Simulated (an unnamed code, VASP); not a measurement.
## AlPt3C: VASP beside the unnamed code

Aim: how closely do two programs agree when they are given the same cell, functional and k mesh? The cell is taken from a series of runs on this material, whose earlier steps may have relaxed, scaled, displaced or heated it; both programs get it as it stands.

Program: the unnamed code. Level of theory: plane waves, with VASP 6.6.1 beside it; PBEsol. Results are calculated unless marked as measured.

### 1. Starting point

Symmetry: Pmna, No. 53, orthorhombic system. Conventional cell: a = 5.845 Å, b = 4.133 Å, c = 5.845 Å, α = 90.00°, β = 90.00°, γ = 90.00°. Al has 12 Pt at 2.83 to 3.02 Å nearest. Pt has 2 C at 2.07 Å and 4 Pt at 2.83 Å and 4 Al at 2.92 Å nearest. Nearest to Pt lie 2 C at 2.07 Å and 4 Al at 2.83 to 3.02 Å and 8 Pt at 2.83 to 3.02 Å. Nearest to C lie 6 Pt at 2.07 Å. Farther neighbours are not listed.

Coordinates:

```
Al Pt C
1.0
    -4.13275    0.00000    0.00000
     0.00000   -4.13275   -4.13275
     0.00000   -4.13275    4.13275
Al Pt C
2 6 2
Direct
  0.00000 0.00000 0.00000
  0.00000 0.50000 0.50000
  0.00000 0.00000 0.50000
  0.00000 0.50000 0.00000
  0.53388 0.25000 0.75000
  0.46612 0.75000 0.25000
  0.46612 0.25000 0.25000
  0.53388 0.75000 0.75000
  0.50000 0.00000 0.50000
  0.50000 0.50000 0.00000
```

### 2. VASP: single point, PBEsol, pair 1

A single point takes one fixed geometry, so differences don't come from the geometry; what else differs is listed under the comparison.

Lines of VASP's logs that name or quote its potential files are left out.

Input file INCAR:

```
SYSTEM = AlPt3C
PREC = Accurate
ENCUT = 600
EDIFF = 1E-06
NELM = 120
ISMEAR = 1
SIGMA = 0.2
LREAL = .FALSE.
ALGO = Normal
GGA = PS
NBANDS = 47
LASPH = .TRUE.
LORBIT = 11
LWAVE = .FALSE.
LCHARG = .FALSE.
ISIF = 2
GGA_COMPAT = .FALSE.
KPAR = 2
```

Input file POSCAR:

```
AlPt3C
1.0
   -4.1327502067      0.0000000000      0.0000000000
    0.0000000000     -4.1327502067     -4.1327502067
    0.0000000000     -4.1327502067      4.1327502067
Al Pt C
2 6 2
Direct
    0.0000000000      0.0000000000      0.0000000000
    0.0000000000      0.5000000000      0.5000000000
    0.0000000000      0.0000000000      0.5000000000
    0.0000000000      0.5000000000      0.0000000000
    0.5338757469      0.2500000000      0.7500000000
    0.4661242531      0.7500000000      0.2500000000
    0.4661242531      0.2500000000      0.2500000000
    0.5338757469      0.7500000000      0.7500000000
    0.5000000000      0.0000000000      0.5000000000
    0.5000000000      0.5000000000      0.0000000000
```

Input file KPOINTS:

```
Automatic mesh
0
Gamma
10 6 6
0 0 0
```

PAW data sets: Al, Pt and C (PBE family, release 64).

Run with:

```bash
$ mpirun -np 2 vasp_std
```

Numbers of over 12 decimals in the logs are rounded to 6 here.

The log of the run:

```text
[banner, memory and clock lines left out]
running    2 mpi-ranks, on    1 nodes
 distrk:  each k-point on    1 cores,    2 groups
 distr:  one band on    1 cores,    1 groups

 POSCAR found type information on POSCAR AlPtC
 POSCAR found :  3 types and      10 ions
|                                                                             |
|               ----> ADVICE to this user running VASP <----                  |
|                                                                             |
|     You enforced a specific xc type in the INCAR file but a different       |
|     [... a line on the potential file left out ...]
|     I HOPE YOU KNOW WHAT YOU ARE DOING!                                     |
|                                                                             |

 LDA part: xc-table for (Slater+PW92), standard interpolation
 POSCAR, INCAR and KPOINTS ok, starting setup
 FFT: planning ... GRIDC
 FFT: planning ... GRID_SOFT
 FFT: planning ... GRID
 WAVECAR not read
 entering main loop
       N       E                     dE             d eps       ncg     rms          rms(c)
DAV:   1     0.461333909201E+03    0.46133E+03   -0.39164E+04  9024   0.165E+03
DAV:   2    -0.435120916978E+02   -0.50485E+03   -0.47948E+03  9771   0.330E+02
DAV:   3    -0.719833845883E+02   -0.28471E+02   -0.27476E+02 11254   0.692E+01
DAV:   4    -0.726471033662E+02   -0.66372E+00   -0.66153E+00 10288   0.113E+01
DAV:   5    -0.726607341105E+02   -0.13631E-01   -0.13625E-01 10892   0.156E+00    0.438E+01
DAV:   6    -0.681838953578E+02    0.44768E+01   -0.24115E+01 10780   0.230E+01    0.197E+01
DAV:   7    -0.678341266896E+02    0.34977E+00   -0.23008E+00  9944   0.736E+00    0.114E+01
DAV:   8    -0.677559811086E+02    0.78146E-01   -0.33225E-01 10295   0.288E+00    0.959E-01
DAV:   9    -0.677379928326E+02    0.17988E-01   -0.61833E-02 10423   0.163E+00    0.397E-01
DAV:  10    -0.677368381498E+02    0.11547E-02   -0.16364E-02 10585   0.688E-01    0.226E-01
DAV:  11    -0.677364463538E+02    0.39180E-03   -0.13813E-03 10412   0.199E-01    0.598E-02
DAV:  12    -0.677364417689E+02    0.45849E-05   -0.17269E-04 10176   0.620E-02    0.188E-02
DAV:  13    -0.677364404697E+02    0.12992E-05   -0.60990E-06 10153   0.103E-02    0.941E-03
DAV:  14    -0.677364410710E+02   -0.60132E-06   -0.26532E-07  5730   0.262E-03
   1 F= -.67736441E+02 E0= -.67735858E+02  d E =-.174971E-02
```

Parts of OUTCAR (step 2):

```text
ion  position               nearest neighbor table
   1  0.000  0.000  0.000-   5 2.83   6 2.83   7 2.83   8 2.83   3 2.92   4 2.92   3 2.92   4 2.92
                             5 3.02   8 3.02   6 3.02   7 3.02
   2  0.000  0.500  0.500-   5 2.83   6 2.83   7 2.83   8 2.83   3 2.92   4 2.92   4 2.92   3 2.92
                             5 3.02   8 3.02   6 3.02   7 3.02
   3  0.000  0.000  0.500-   9 2.07   9 2.07   7 2.83   8 2.83   5 2.83   6 2.83   1 2.92   1 2.92
                             2 2.92   2 2.92   5 3.02   6 3.02   7 3.02   8 3.02
   4  0.000  0.500  0.000-  10 2.07  10 2.07   7 2.83   8 2.83   5 2.83   6 2.83   1 2.92   2 2.92
                             1 2.92   2 2.92   5 3.02   6 3.02   7 3.02   8 3.02
   5  0.534  0.250  0.750-   9 2.07  10 2.07   3 2.83   4 2.83   1 2.83   2 2.83   8 2.92   8 2.92
                             7 2.94   7 2.94   1 3.02   2 3.02   3 3.02   4 3.02
   6  0.466  0.750  0.250-   9 2.07  10 2.07   3 2.83   4 2.83   1 2.83   2 2.83   7 2.92   7 2.92
                             8 2.94   8 2.94   3 3.02   4 3.02   1 3.02   2 3.02
   7  0.466  0.250  0.250-   9 2.07  10 2.07   3 2.83   4 2.83   1 2.83   2 2.83   6 2.92   6 2.92
                             5 2.94   5 2.94   3 3.02   4 3.02   1 3.02   2 3.02
   8  0.534  0.750  0.750-   9 2.07  10 2.07   3 2.83   4 2.83   1 2.83   2 2.83   5 2.92   5 2.92
                             6 2.94   6 2.94   1 3.02   2 3.02   3 3.02   4 3.02
   9  0.500  0.000  0.500-   3 2.07   3 2.07   6 2.07   7 2.07   8 2.07   5 2.07
  10  0.500  0.500  0.000-   4 2.07   4 2.07   6 2.07   7 2.07   8 2.07   5 2.07

  LATTYP: Found a simple tetragonal cell.
 ALAT       =     5.8445913922
 C/A-ratio  =     0.7071067812

 Subroutine GETGRP returns: Found  8 space group operations
 (whereof  4 operations were pure point group operations)

The static configuration has the point symmetry C_2h.
 The point group associated with its full space group is D_2h.

 Found     96 irreducible k-points:

   k-points           NKPTS =     96   k-points in BZ     NKDIM =     96   number of bands    NBANDS=     47

   dimension x,y,z NGX =    36 NGY =   48 NGZ =   48
   dimension x,y,z NGXF=    72 NGYF=   96 NGZF=   96

   ENCUT  =  600.0 eV  44.10 Ry    6.64 a.u.   8.25 11.67 11.67*2*pi/ulx,y,z

   NELECT =      74.0000    total number of electrons

 k-points in reciprocal lattice and weights: Automatic mesh
   0.00000000  0.00000000  0.00000000       0.003
   0.10000000  0.00000000  0.00000000       0.006
   0.20000000  0.00000000  0.00000000       0.006
   0.30000000  0.00000000  0.00000000       0.006
   0.40000000  0.00000000  0.00000000       0.006
   0.50000000  0.00000000  0.00000000       0.003
   0.00000000  0.16666667  0.00000000       0.006
   0.00000000  0.00000000  0.16666667       0.006
   0.10000000  0.16666667  0.00000000       0.011
[...]
0.40000000  0.50000000  0.50000000       0.006
   0.50000000  0.50000000  0.50000000       0.003

 average (electrostatic) potential at core
       1 -71.3463       2 -71.3463       3 -64.1259       4 -64.1259       5 -64.1270
       6 -64.1270       7 -64.1270       8 -64.1270       9 -46.4613      10 -46.4613

 E-fermi :  10.3073

 k-point     1 :       0.0000    0.0000    0.0000
  band No.  band energies     occupation
    ...
     34       9.2305      2.00000
     35       9.3115      2.00000
     36       9.3505      2.00000
     37       9.6846      2.00010
     38       9.8334      2.00407
     39      10.7515     -0.00734
     40      11.5692     -0.00000
     41      11.5902     -0.00000
     42      11.8355     -0.00000
     43      12.6972     -0.00000
    ...

 k-point     2 :       0.1000    0.0000    0.0000
  band No.  band energies     occupation
    ...
     34       9.1580      2.00000
     35       9.2940      2.00000
     36       9.4670      2.00000
     37       9.6848      2.00010
     38       9.8168      2.00286
     39      10.7446     -0.00837
     40      11.3561     -0.00000
     41      11.7211     -0.00000
     42      11.8069     -0.00000
     43      13.2133     -0.00000
    ...

 k-point     3 :       0.2000    0.0000    0.0000
  band No.  band energies     occupation
    ...
     34       9.1957      2.00000
     35       9.2823      2.00000
     36       9.6410      2.00003
     37       9.7544      2.00066
     38       9.7641      2.00084
     39      10.8908     -0.00029
     40      11.2905     -0.00000
     41      12.1468     -0.00000
     42      12.1549     -0.00000
     43      13.0721     -0.00000
    ...

  Total        0.8259798     -0.3577602     -0.3577602      0.0000000      0.2494671      0.0000000
  in kB        9.3741638     -4.0602717     -4.0602717      0.0000000      2.8312382      0.0000000
  external PRESSURE =       0.4178735 kB  Pullay stress =       0.0000000 kB

  energy-cutoff  :      600.00
  volume of cell :      141.17
      direct lattice vectors                 reciprocal lattice vectors
    -4.132750207  0.000000000  0.000000000    -0.241969621  0.000000000  0.000000000
     0.000000000 -4.132750207 -4.132750207     0.000000000 -0.120984810 -0.120984810
     0.000000000 -4.132750207  4.132750207     0.000000000 -0.120984810  0.120984810

 POSITION                                       TOTAL-FORCE (eV/Angst)
 -----------------------------------------------------------------------------------
      0.00000      0.00000      0.00000         0.000000      0.000000      0.000000
      0.00000     -4.13275      0.00000         0.000000      0.000000     -0.000000
      0.00000     -2.06638      2.06638         0.000000      0.000000      0.000000
      0.00000     -2.06638     -2.06638         0.000000      0.000000      0.000000
     -2.20638     -4.13275      2.06638        -1.098391     -0.000000      0.000000
     -1.92638     -4.13275     -2.06638         1.098391      0.000000      0.000000
     -1.92638     -2.06638      0.00000         1.098391     -0.000000      0.000000
     -2.20638     -6.19913      0.00000        -1.098391     -0.000000     -0.000000
     -2.06638     -2.06638      2.06638         0.000000      0.000000      0.000000
     -2.06638     -2.06638     -2.06638         0.000000      0.000000     -0.000000
 -----------------------------------------------------------------------------------
    total drift:                               -0.000000     -0.000000     -0.000000

  FREE ENERGIE OF THE ION-ELECTRON SYSTEM (eV)
  ---------------------------------------------------
  free  energy   TOTEN  =       -67.7364410710 eV

  energy  without entropy=      -67.7346913606  energy(sigma->0) =      -67.73585783

 total charge
# of ion       s       p       d       tot
------------------------------------------
    1        0.347   0.282   0.000   0.629
    2        0.347   0.282   0.000   0.629
    3        0.621   0.657   8.219   9.497
    4        0.621   0.657   8.219   9.497
    5        0.607   0.645   8.226   9.479
    6        0.607   0.645   8.226   9.479
    7        0.607   0.645   8.226   9.479
    8        0.607   0.645   8.226   9.479
    9        0.837   1.526   0.000   2.363
   10        0.837   1.526   0.000   2.363
--------------------------------------------------
tot          6.038   7.510  49.344  62.892

[... 3 further parts left out ...]
```

The run ends at a pressure of 0.04 GPa, with forces up to 1.1 eV/Å.

### 3. The unnamed code: single point, PBEsol, pair 1

The unnamed code runs on its PAW soft_1 files.

The same cell, functional, mesh and smearing now go to the unnamed code, which takes its cutoff from its data sets.

Input file input.yaml:

```yaml
crystal:
  lattice:
    - [-4.1327502067, 0.0, 0.0]
    - [0.0, -4.1327502067, -4.1327502067]
    - [0.0, -4.1327502067, 4.1327502067]
  atoms:
    - { symbol: Al, position: [1.0, 1.0, 0.0] }
    - { symbol: Al, position: [1.0, 0.5, 0.5] }
    - { symbol: Pt, position: [0.0, 0.0, 0.5] }
    - { symbol: Pt, position: [0.0, 0.5, 0.0] }
    - { symbol: Pt, position: [0.5338757469, 0.25, 0.75] }
    - { symbol: Pt, position: [0.4661242531, 0.75, 0.25] }
    - { symbol: Pt, position: [0.4661242531, 0.25, 0.25] }
    - { symbol: Pt, position: [0.5338757469, 0.75, 0.75] }
    - { symbol: C, position: [0.5, 0.0, 0.5] }
    - { symbol: C, position: [0.5, 0.5, 0.0] }
kpoints:
  mp_grid: { grid: [10, 6, 6] }
hamiltonian:
  xc: pbesol
  pseudopotentials: { kind: paw, paw: { folder: soft_1 }, xc_functional: pbe }
scf:
  occupations: { method: methfessel_paxton, width: 0.2 }
output:
  forces: true
  stress: true
  eigenvalues: true
  write_density: true
  write_potential: true
  elf: true
  volumetric_format: npy
```

Run with:

```bash
$ dft run input.yaml --threads 4 --pin off --max-ram 10240MiB --backend cpu --events-out ev --progress --plain --runs-dir out
```

The log of the run:

```text
Engine: dft, x86_64-unknown-linux-gnu
Pseudopotentials: kind: paw
Pseudopotential: Al, paw, valence charge 3, recommended cutoff 420 eV (normal), soft_1/Al.paw
Pseudopotential: Pt, paw, valence charge 18, recommended cutoff 420 eV (normal), soft_1/Pt.paw
Pseudopotential: C, paw, valence charge 4, recommended cutoff 420 eV (normal), soft_1/C.paw
Functional definition: PBEsol
  exchange = pbesol_x
  correlation = pbesol_c
Crystal: 10 atoms, lattice volume = 141.172 Å³
Basis set: ecut = 420 eV, 2729 PW (Γ), exchange–correlation on 60×80×80 points (8 copies of the dense FFT grid, shifted against one another)
Bands: 74, of which v1, the nominal top of the filled ones, is band 61 counted from 1 (60 counted from 0)
Symmetry: 8 space group operations
Space group: Pmna (ITA 53), of the structure as read, at distance tolerance 5.2e-5 Å
k-points: 96 of 360
Non-local potential: Al, projectors of the file, l = 0: 2, l = 1: 2, l = 2: 1
Non-local potential: Pt, projectors of the file, l = 0: 3, l = 1: 2, l = 2: 2, l = 3: 1
Non-local potential: C, projectors of the file, l = 0: 2, l = 1: 2, l = 2: 1
PAW form: soft (Blöchl's): semilocal exchange-correlation on the pseudo side does not see the compensation charge
PAW frozen core: Al, regenerated for the run's functional, and the local potential with it (the file was generated under x = pbe(κ = 0.804, μ = 0.219515), c = pbe(β = 0.066725))
PAW frozen core: Pt, regenerated for the run's functional, and the local potential with it (the file was generated under x = pbe(κ = 0.804, μ = 0.219515), c = pbe(β = 0.066725))
PAW frozen core: C, regenerated for the run's functional, and the local potential with it (the file was generated under x = pbe(κ = 0.804, μ = 0.219515), c = pbe(β = 0.066725))
PAW one-centre angular grid: Al, 110 points (default); XC on 64 Gauss nodes
PAW one-centre angular grid: Pt, 590 points (default); XC on 64 Gauss nodes
PAW one-centre angular grid: C, 110 points (default); XC on 64 Gauss nodes
Initial density: superposition of atomic densities (chi_scale 0.1, normalization cell, long waves kept (reshape's long-wave potential 0.00 eV rms))
Initial wavefunctions: pseudopotential atomic-orbital guess
Functional: x = pbesol(κ = 0.804, μ = 0.123457), c = pbesol(β = 0.046)
SCF iter   1: F=—  HF=-75857.284280 eV  |F-HF|=—  |Δ(HF+E_count)|=         —  Δρ=1.01e-1  dr2=1.63e1  ethr=3.10e-3  ⟨swp⟩=5.1  Hψ=23515  notcnv=0
preconditioner: auto → Kerker (q_TF=auto, 2.663 Å⁻¹)  [metal: Δε(μ)=0.020 eV  Ē_g=7.962 eV  σ=0.200 eV  W_gap=0.09  n_scr=46 (ndim 8)  ℏωp=26.9 eV  f_vac=0.000  D(μ)=6.28/eV (n_scr^D=46)]
SCF iter   2: F=—  HF=-75854.244878 eV  |F-HF|=—  |Δ(HF+E_count)|=    3.04e0  S|Δr|=    0.00e0  Δρ=4.94e-2  dr2=3.89e0  ethr=3.10e-3  ⟨swp⟩=2.0  Hψ=11749  notcnv=0  defer=290
SCF iter   3: F=—  HF=-75853.266321 eV  |F-HF|=—  |Δ(HF+E_count)|=   9.79e-1  S|Δr|=    0.00e0  Δρ=7.56e-3  dr2=6.57e-2  ethr=3.10e-3  ⟨swp⟩=2.0  Hψ=11278  notcnv=0  defer=290
SCF iter   4: F=—  HF=-75853.251917 eV  |F-HF|=—  |Δ(HF+E_count)|=   1.44e-2  S|Δr|=    0.00e0  Δρ=1.33e-3  dr2=2.73e-3  ethr=5.38e-5  ⟨swp⟩=1.1  Hψ=8346  notcnv=0  defer=279
SCF iter   5: F=—  HF=-75853.251300 eV  |F-HF|=—  |Δ(HF+E_count)|=   6.17e-4  S|Δr|=    0.00e0  Δρ=3.57e-4  dr2=2.42e-4  ethr=2.24e-6  ⟨swp⟩=2.1  Hψ=9867  notcnv=0  defer=279
SCF iter   6: F=—  HF=-75853.251204 eV  |F-HF|=—  |Δ(HF+E_count)|=   9.55e-5  S|Δr|=    0.00e0  Δρ=7.64e-5  dr2=9.83e-6  ethr=1.98e-7  ⟨swp⟩=2.0  Hψ=9124  notcnv=0  defer=279
SCF iter   7: F=—  HF=-75853.251132 eV  |F-HF|=—  |Δ(HF+E_count)|=   7.18e-5  S|Δr|=    0.00e0  Δρ=1.66e-5  dr2=4.10e-7  ethr=8.05e-9  ⟨swp⟩=2.0  Hψ=9897  notcnv=0  defer=279
SCF iter   8: F=-75853.251132 eV  HF=-75853.251132 eV  |F-HF|=3.48e-9  |Δ(HF+E_count)|=   7.17e-8  S|Δr|=    0.00e0  Δρ=3.15e-6  dr2=1.12e-8  ethr=8.20e-11  ⟨swp⟩=13.2  Hψ=44101  notcnv=0
SCF 1 converged in 8 iterations: F = -75853.251132 eV  dr2 = 1.12e-8
  greatest PAW one-centre occupation: 1.000 electrons in one spin orbital (limit 2), on the Pt atom at site 3 (counted from 0), in its partial waves of l = 0
SCF converged after 8 iterations
Stability not checked: this state was not tested for a lower state beside it, because cold or Methfessel-Paxton smearing, or corrected tetrahedra, fill the levels in a way that the test cannot read (fill_not_monotonic; see scf.lower_state_search)
Free energy (F): -75853.251132 eV
Harris-Foulkes:  -75853.251132 eV  (|F-HF|=3.48e-9)
Internal energy: -75853.249050 eV  (E = F + TS)
E sigma→0 (E₀):  -75853.250612 eV
Entropy (-TS):   -0.002082 eV (-0.208 meV/atom)
Fermi energy:    18.351356 eV
--- Per-component energies (eV) ---
  E_band       = -1235.990971
  E_kinetic    = 3808.384168
  E_local      = -12531.303679  (includes V_loc(G=0)·N_el)
  E_nonlocal   = 1309.559179
  E_hartree    = 4960.481242
  E_xc         = -1555.090996
  E_vxc        = -1801.018327  (∫ρ·V_xc dr)
  E_paw        = -57181.171938  (= ΣΔE_a)
  E_vpaw       = -1942.580703  (= ΣTr[D̂ρ^β])
  E_aug_tail   = 0.006642  (compensation charges beyond the density's cutoff)
  E_ewald      = -14665.916334
  E_core_change = 1.802667  (= ΣΔE_core)
  E_smearing   = -0.002082  (= −TS)
  E_closure    = 0.000000  (closes the sum)
  Σ components = -75853.251132   (vs F -75853.251132, Δ=0.00e0)
--- Forces (eV/Å), atoms counted from 1 ---
  atom   1  Al     0.00000000     0.00000000    -0.00000000
  atom   2  Al     0.00000000    -0.00000000    -0.00000000
  atom   3  Pt     0.00000000    -0.00000000    -0.00000000
  atom   4  Pt     0.00000000     0.00000000     0.00000000
  atom   5  Pt    -1.09478162    -0.00000000     0.00000000
  atom   6  Pt     1.09478162     0.00000000    -0.00000000
  atom   7  Pt     1.09478162     0.00000000    -0.00000000
  atom   8  Pt    -1.09478162    -0.00000000     0.00000000
  atom   9  C      0.00000000    -0.00000000     0.00000000
  atom  10  C      0.00000000     0.00000000     0.00000000
  max |Σ_I F_I| component: 1.32e-29 eV/Å
--- Stress (GPa, compression-positive) ---
        0.734626       0.000000      -0.000000
        0.000000      -0.595854       0.287819
       -0.000000       0.287819      -0.595854
  P = ⅓ Tr σ = -0.1524 GPa (-1.524 kbar)
--- Band table (eV; the first three rows and the last of 96) ---
  k-point 0: bands = [... 57 lower, 17.2633, 17.3500, 17.3954, 17.7243, 17.8719, 18.8025, 19.6087, 19.6287, ... 9 higher]
  k-point 1: bands = [... 57 lower, 17.3101, 17.3535, 17.4990, 17.8814, 17.9992, 18.6750, 19.5466, 19.7987, ... 9 higher]
  k-point 2: bands = [... 57 lower, 17.0665, 17.7278, 17.7788, 17.9003, 18.4520, 18.5125, 19.1079, 20.2809, ... 9 higher]
  k-point 95: bands = [... 57 lower, 16.6009, 17.6992, 17.6992, 17.8363, 17.8363, 19.5932, 19.5932, 20.3775, ... 9 higher]
```

The job ended after 11 s (4 threads of Intel Xeon Platinum 8488C (Sapphire Rapids), shared host; peak memory 1.1 GiB).

Reading the cycles: dr2 is the Hartree energy of the density residual (eV), the measure of convergence; HF is the Harris–Foulkes estimate of the energy, which meets the free energy F at convergence.

The run ends at a pressure of -0.15 GPa, with forces up to 1.1 eV/Å.

### 4. Comparison

Known differences besides the potentials themselves: the data sets hold 122 valence electrons in the unnamed code (on its PAW soft_1 files) and 74 in VASP; the cutoff is 420 eV in the unnamed code and 600 eV in VASP; the unnamed code makes its cores anew for this functional, VASP keeps those of its PBE data sets. Total energies have different zeros and are not compared.

Both answers:

```
      quantity  unnamed  VASP  difference
pressure (GPa)   -0.15  0.04       -0.19
```

Forces (eV/Å; atoms numbered as in POSCAR):

```
atom       unnamed x, y, z          VASP x, y, z
 Al1   0.000, 0.000, 0.000   0.000, 0.000, 0.000
 Al2   0.000, 0.000, 0.000   0.000, 0.000, 0.000
 Pt3   0.000, 0.000, 0.000   0.000, 0.000, 0.000
 Pt4   0.000, 0.000, 0.000   0.000, 0.000, 0.000
 Pt5  -1.095, 0.000, 0.000  -1.098, 0.000, 0.000
 Pt6   1.095, 0.000, 0.000   1.098, 0.000, 0.000
 Pt7   1.095, 0.000, 0.000   1.098, 0.000, 0.000
 Pt8  -1.095, 0.000, 0.000  -1.098, 0.000, 0.000
  C9   0.000, 0.000, 0.000   0.000, 0.000, 0.000
 C10   0.000, 0.000, 0.000   0.000, 0.000, 0.000
```

The forces differ by 1.3 meV/Å r.m.s., which is 0.3 % of the r.m.s. force of 0.401 eV/Å (both taken over all components).

(Continued in part 2 of 2.)

[Lines on the potential files, build, host, timing and source positions are cut from VASP's logs without a mark.]

[Logs are printed without paths, hosts, clocks, repeated set-up lines and the standing remarks that a program may print on its own settings, such as how far it seeks lower states.]

[Hosts, paths, dates, database ids (printed as entryN), source tags and the programs' standing remarks are cut or masked in the printed files.]

[VASP runs that did not converge can be left out without a line of their own.]
